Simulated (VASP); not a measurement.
# NaAl3 (P1) in VASP: single point with PBE

Aim: the single point of NaAl3 with PBE.

Everything below comes from runs of VASP 6.6.1. Logs are shortened: lines on timing, memory, paths and dates and some standing lists are left out, and cuts for length are marked.

## Step 1: The cell of the first run

The typed cell holds 4 atoms: a = 4.220 Å, b = 4.220 Å, c = 4.220 Å, α = 90.00°, β = 90.00°, γ = 90.00°.

## Step 2: Single point, PBE (one atom moved)

INCAR

```
PREC = Accurate
ENCUT = 520
EDIFF = 1E-6
ISMEAR = 0
SIGMA = 0.1
LREAL = False
LASPH = True
NELM = 100
ALGO = Normal
ISIF = 2
LWAVE = False
LCHARG = False
GGA = PE
NBANDS = 16
```

KPOINTS

```
regular mesh
0
Gamma
  10 10 10
```

POSCAR

```
NaAl3
1.0
    4.2196560000      0.0000000000      0.0000000000
    0.0000000000      4.2196560000      0.0000000000
    0.0000000000      0.0000000000      4.2196560000
Na Al
1 3
Direct
    0.0000000000      0.0000000000      0.0000000000
    0.0000000000      0.5000000000      0.5000000000
    0.5251465996      0.0217387389      0.5126005532
    0.5000000000      0.5000000000      0.0000000000
```

Potentials or basis: VASP PAW PBE potentials, release 64 (Na_pv, Al).

Launch:

```
$ cat potpaw_PBE.64/Na_pv/POTCAR potpaw_PBE.64/Al/POTCAR > POTCAR
$ mpirun -np 1 vasp_std > vasp.out
```

OUTCAR:

```text
PREC = Accurate
   ENCUT = 520
   EDIFF = 1E-6
   ISMEAR = 0
   LREAL = False
   LASPH = True
   NELM = 100
   ISIF = 2
   GGA = PE

 ion  position               nearest neighbor table
   1  0.000  0.000  0.000-   3 2.87   3 2.95   2 2.98   4 2.98   2 2.98   2 2.98   4 2.98   2 2.98
                             4 2.98   4 2.98   3 3.02
   2  0.000  0.500  0.500-   3 2.84   3 2.98   1 2.98   4 2.98   1 2.98   4 2.98   1 2.98   1 2.98
                             4 2.98   4 2.98   3 3.00   3 3.12
   3  0.525  0.022  0.513-   2 2.84   1 2.87   4 2.88   1 2.95   4 2.96   2 2.98   2 3.00   4 3.01
                             1 3.02   4 3.09   2 3.12
   4  0.500  0.500  0.000-   3 2.88   3 2.96   2 2.98   1 2.98   2 2.98   1 2.98   1 2.98   2 2.98
                             2 2.98   1 2.98   3 3.01   3 3.09

  LATTYP: Found a simple cubic cell.
 ALAT       =     4.2196560000

  Lattice vectors:

 A1 = (   4.2196560000,   0.0000000000,   0.0000000000)
 A2 = (   0.0000000000,   4.2196560000,   0.0000000000)
 A3 = (   0.0000000000,   0.0000000000,   4.2196560000)

Analysis of symmetry for initial positions (statically):
=====================================================================
 Subroutine PRICEL returns:
 Original cell was already a primitive cell.

 Routine SETGRP: Setting up the symmetry group for a
 simple cubic supercell.

 Subroutine GETGRP returns: Found  1 space group operations
 (whereof  1 operations were pure point group operations)
 out of a pool of 48 trial point group operations.

The static configuration has the point symmetry C_1 .

Analysis of symmetry for dynamics (positions and initial velocities):
=====================================================================
 Subroutine PRICEL returns:
 Original cell was already a primitive cell.

 Routine SETGRP: Setting up the symmetry group for a
 simple cubic supercell.

 Subroutine GETGRP returns: Found  1 space group operations
 (whereof  1 operations were pure point group operations)
 out of a pool of 48 trial point group operations.

The dynamic configuration has the point symmetry C_1 .

 Subroutine INISYM returns: Found  1 space group operations
 (whereof  1 operations are pure point group operations),
 and found     1 'primitive' translations

----------------------------------------------------------------------------------------

                                     Primitive cell

  volume of cell :      75.1331

  direct lattice vectors                    reciprocal lattice vectors
     4.219656000  0.000000000  0.000000000     0.236986143  0.000000000  0.000000000
     0.000000000  4.219656000  0.000000000     0.000000000  0.236986143  0.000000000
     0.000000000  0.000000000  4.219656000     0.000000000  0.000000000  0.236986143

  length of vectors
     4.219656000  4.219656000  4.219656000     0.236986143  0.236986143  0.236986143

  position of ions in fractional coordinates (direct lattice)
     0.000000000  0.000000000  0.000000000
     0.000000000  0.500000000  0.500000000
     0.525146600  0.021738739  0.512600553
     0.500000000  0.500000000  0.000000000

  ion indices of the primitive-cell ions
   primitive index   ion index
                 1           1
                 2           2
                 3           3
                 4           4

----------------------------------------------------------------------------------------

 KPOINTS: regular mesh

Automatic generation of k-mesh.
 Grid dimensions read from file:
 generate k-points for:   10   10   10

 Generating k-lattice:

  Cartesian coordinates                     Fractional coordinates (reciprocal lattice)
     0.023698614  0.000000000  0.000000000     0.100000000  0.000000000  0.000000000
     0.000000000  0.023698614  0.000000000     0.000000000  0.100000000  0.000000000
     0.000000000  0.000000000  0.023698614     0.000000000  0.000000000  0.100000000

  Length of vectors
     0.023698614  0.023698614  0.023698614

  Shift w.r.t. Gamma in fractional coordinates (k-lattice)
     0.000000000  0.000000000  0.000000000

 Subroutine IBZKPT returns following result:
 ===========================================

 Found    504 irreducible k-points:

 Following reciprocal coordinates:
            Coordinates               Weight
  0.000000  0.000000  0.000000      1.000000
  0.100000  0.000000  0.000000      2.000000
  0.000000  0.100000  0.000000      2.000000
  0.000000  0.000000  0.100000      2.000000
  0.200000  0.000000  0.000000      2.000000
  0.000000  0.200000  0.000000      2.000000
[... 16 lines left out ...]
  0.200000  0.100000  0.000000      2.000000
  0.000000  0.200000  0.100000      2.000000
 [... further k-points ...]
   k-points           NKPTS =    504   k-points in BZ     NKDIM =    504   number of bands    NBANDS=     16
   number of dos      NEDOS =    301   number of ions     NIONS =      4
   total plane-waves  NPLWV =  32768
   dimension x,y,z NGX =    32 NGY =   32 NGZ =   32
   dimension x,y,z NGXF=    64 NGYF=   64 NGZF=   64
   ions per type =               1   3
   NGX,Y,Z   is equivalent  to a cutoff of  12.61, 12.61, 12.61 a.u.
   NGXF,Y,Z  is equivalent  to a cutoff of  25.21, 25.21, 25.21 a.u.
 SYSTEM =  unknown system
   PREC   = accura    normal or accurate (medium, high low for compatibility)
   ISTART =      0    job   : 0-new  1-cont  2-samecut
   ICHARG =      2    charge: 1-file 2-atom 10-const
   ISPIN  =      1    spin polarized calculation?
   LNONCOLLINEAR =      F non collinear calculations
   LSORBIT =      F    spin-orbit coupling
   LASPH  =      T    aspherical Exc in radial PAW
   ENCUT  =  520.0 eV  38.22 Ry    6.18 a.u.   7.85  7.85  7.85*2*pi/ulx,y,z
   NELM   =    100;   NELMIN=  2; NELMDL= -5     # of ELM steps
   EDIFF  = 0.1E-05   stopping-criterion for ELM
   LREAL  =      F    real-space projection
   EDIFFG = 0.1E-04   stopping-criterion for IOM
   NSW    =      0    number of steps for IOM
   IBRION =     -1    ionic relax: 0-MD 1-quasi-New 2-CG
   NFREE  =      0    steps in history (QN), initial steepest desc. (CG)
   ISIF   =      2    stress and relaxation
   ISYM   =      2    0-nonsym 1-usesym 2-fastsym
   POTIM  = 0.5000    time-step for ionic-motion
   TEBEG  =    0.0;   TEEND  =   0.0 temperature during run
   PSTRESS=    0.0 pullay stress
   NELECT =      16.0000    total number of electrons
   NUPDOWN=      -1.0000    fix difference up-down
   EMIN   =  10.00;   EMAX   =-10.00  energy-range for DOS
   EFERMI =   0.00;   METHOD = LEGACY
   ISMEAR =     0;   SIGMA  =   0.10  broadening in eV -4-tet -1-fermi 0-gaus
   EFERMI_NEDOS =   21; number of points for ismear=-14 and -15
   IALGO  =     38    algorithm
   IMIX   =      4    mixing-type and parameters
     AMIX     =   0.40;   BMIX     =  1.00
     AMIX_MAG =   1.60;   BMIX_MAG =  1.00
  volume/ion in A,a.u.               =      18.78       126.76
  Fermi-wavevector in a.u.,A,eV,Ry     =   0.977622  1.847438 13.003706  0.955745
  Thomas-Fermi vector in A             =   2.108334
   LORBIT       =      0    0 simple, 1 ext, 2 COOP (PROOUT), +10 PAW based schemes
   GGA     = PE    functional components
   LHFCALC =     F    Hartree Fock is set to
   AEXX    =    0.0000 exact exchange contribution
   IVDW    =     0    specifies the selected vdW correction
   LEPSILON=     F    determine dielectric tensor
   LRPA    =     F    only Hartree local field effects (RPA)
 non-spin polarized calculation
 Gauss-broadening in eV      SIGMA  =   0.10
  energy-cutoff  :      520.00
  volume of cell :       75.13
 maximum number of plane-waves:      2048
   NGX = 15   NGY = 15   NGZ = 15

 number of electron      16.0000002 magnetization

 Free energy of the ion-electron system (eV)
  ---------------------------------------------------
  ext. energy  EPLUGINS =         0.00000000
  ---------------------------------------------------
  free energy    TOTEN  =       -11.85296895 eV

  energy without entropy =      -11.84352864  energy(sigma->0) =      -11.84824879

 E-fermi :   5.5034     XC(G=0):  -9.4733

 val. band max:        5.4994182568   @ k =   0.2000  -0.4000   0.2000
 cond. band min:       5.5051254875   @ k =   0.1000   0.0000   0.5000
 fundamental gap:      0.0057072307
 Fermi energy:         5.5033522140

 k-point     1 :       0.0000    0.0000    0.0000
  band No.  band energies     occupation
      1     -18.3188      2.00000
      2     -18.3161      2.00000
      3     -18.3158      2.00000
      4      -3.6932      2.00000
      5       3.9495      2.00000
      6       3.9838      2.00000
[... 8 lines left out ...]
     15      11.5966      0.00000
     16      11.6454      0.00000

 k-point     2 :       0.1000    0.0000    0.0000
  band No.  band energies     occupation
      1     -18.3193      2.00000
      2     -18.3163      2.00000
      3     -18.3160      2.00000
      4      -3.6119      2.00000
      5       2.8439      2.00000
      6       4.0610      2.00000
[... 8 lines left out ...]
     15      11.9701      0.00000
     16      11.9783      0.00000

 k-point     3 :       0.0000    0.1000    0.0000
  band No.  band energies     occupation
      1     -18.3188      2.00000
      2     -18.3170      2.00000
      3     -18.3157      2.00000
      4      -3.6120      2.00000
      5       2.8556      2.00000
      6       4.0411      2.00000
[... 8 lines left out ...]
     15      11.9517      0.00000
     16      11.9697      0.00000

 k-point     4 :       0.0000    0.0000    0.1000
  band No.  band energies     occupation
      1     -18.3194      2.00000
      2     -18.3162      2.00000
      3     -18.3159      2.00000
      4      -3.6119      2.00000
      5       2.8424      2.00000
      6       4.0560      2.00000
[... 8 lines left out ...]
     15      11.9671      0.00000
     16      11.9885      0.00000
[... 324 lines left out ...]
 k-point    22 :       0.0000   -0.1000    0.1000
  band No.  band energies     occupation
      1     -18.3194      2.00000
      2     -18.3169      2.00000
      3     -18.3160      2.00000
      4      -3.5308      2.00000
      5       2.7612      2.00000
      6       3.1298      2.00000
[... 8 lines left out ...]
     15      11.6925      0.00000
     16      12.8610      0.00000

 k-point    23 :       0.2000    0.1000    0.0000
  band No.  band energies     occupation
      1     -18.3210      2.00000
      2     -18.3168      2.00000
      3     -18.3166      2.00000
      4      -3.2896      2.00000
      5       1.6507      2.00000
      6       3.2082      2.00000
[... 8 lines left out ...]
     15      11.7825      0.00000
     16      12.1657      0.00000

 k-point    24 :       0.0000    0.2000    0.1000
  band No.  band energies     occupation
      1     -18.3196      2.00000
      2     -18.3191      2.00000
      3     -18.3158      2.00000
      4      -3.2901      2.00000
      5       1.6606      2.00000
      6       3.1941      2.00000
[... 8 lines left out ...]
     15      11.7700      0.00000
     16      12.1760      0.00000

 [... further k-points ...]
[... 5 lines left out ...]
  --------------------------------------------------------------------------------------
  -------------------------------------------------------------------------------------
  Total        0.2522302      0.2819223      0.2481819      0.1047157      0.0511548      0.0497793
  in kB        5.3786892      6.0118611      5.2923627      2.2330131      1.0908510      1.0615205
  external PRESSURE =       5.5609710 kB  Pullay stress =       0.0000000 kB

 VOLUME and BASIS-vectors are now :
 -----------------------------------------------------------------------------
  energy-cutoff  :      520.00
  volume of cell :       75.13
      direct lattice vectors                 reciprocal lattice vectors
     4.219656000  0.000000000  0.000000000     0.236986143  0.000000000  0.000000000
     0.000000000  4.219656000  0.000000000     0.000000000  0.236986143  0.000000000
     0.000000000  0.000000000  4.219656000     0.000000000  0.000000000  0.236986143

 POSITION                                       TOTAL-FORCE (eV/Angst)
 -----------------------------------------------------------------------------------
      0.00000      0.00000      0.00000         0.244857     -0.007439      0.125296
      0.00000      2.10983      2.10983         0.115410      0.102006      0.010159
      2.21594      0.09173      2.16300        -0.381927     -0.188008     -0.192209
      2.10983      2.10983      0.00000         0.021660      0.093440      0.056755
 -----------------------------------------------------------------------------------
    total drift:                                0.000090     -0.000100      0.000049

  FREE ENERGIE OF THE ION-ELECTRON SYSTEM (eV)
  ---------------------------------------------------
  free  energy   TOTEN  =       -11.8529689480 eV

  energy  without entropy=      -11.8435286402  energy(sigma->0) =      -11.84824879
```

Run time: 3.5 min. Hardware: 1 thread of Intel Xeon Platinum 8488C (Sapphire Rapids), shared host; peak memory 0.56 GiB.

Results:

* Free energy: -11.8530 eV
* Pressure: 0.6 GPa
* Largest force: 0.467 eV/Å
* Band gap on the k mesh: zero (bands 8 and 9 overlap by 3.88 eV)

Forces on the atoms (eV/Å):
```
Na   0.245 -0.007  0.125
Al   0.115  0.102  0.010
Al  -0.382 -0.188 -0.192
Al   0.022  0.093  0.057
```

Caveat: the cell differs from its parent crystal (one atom moved).
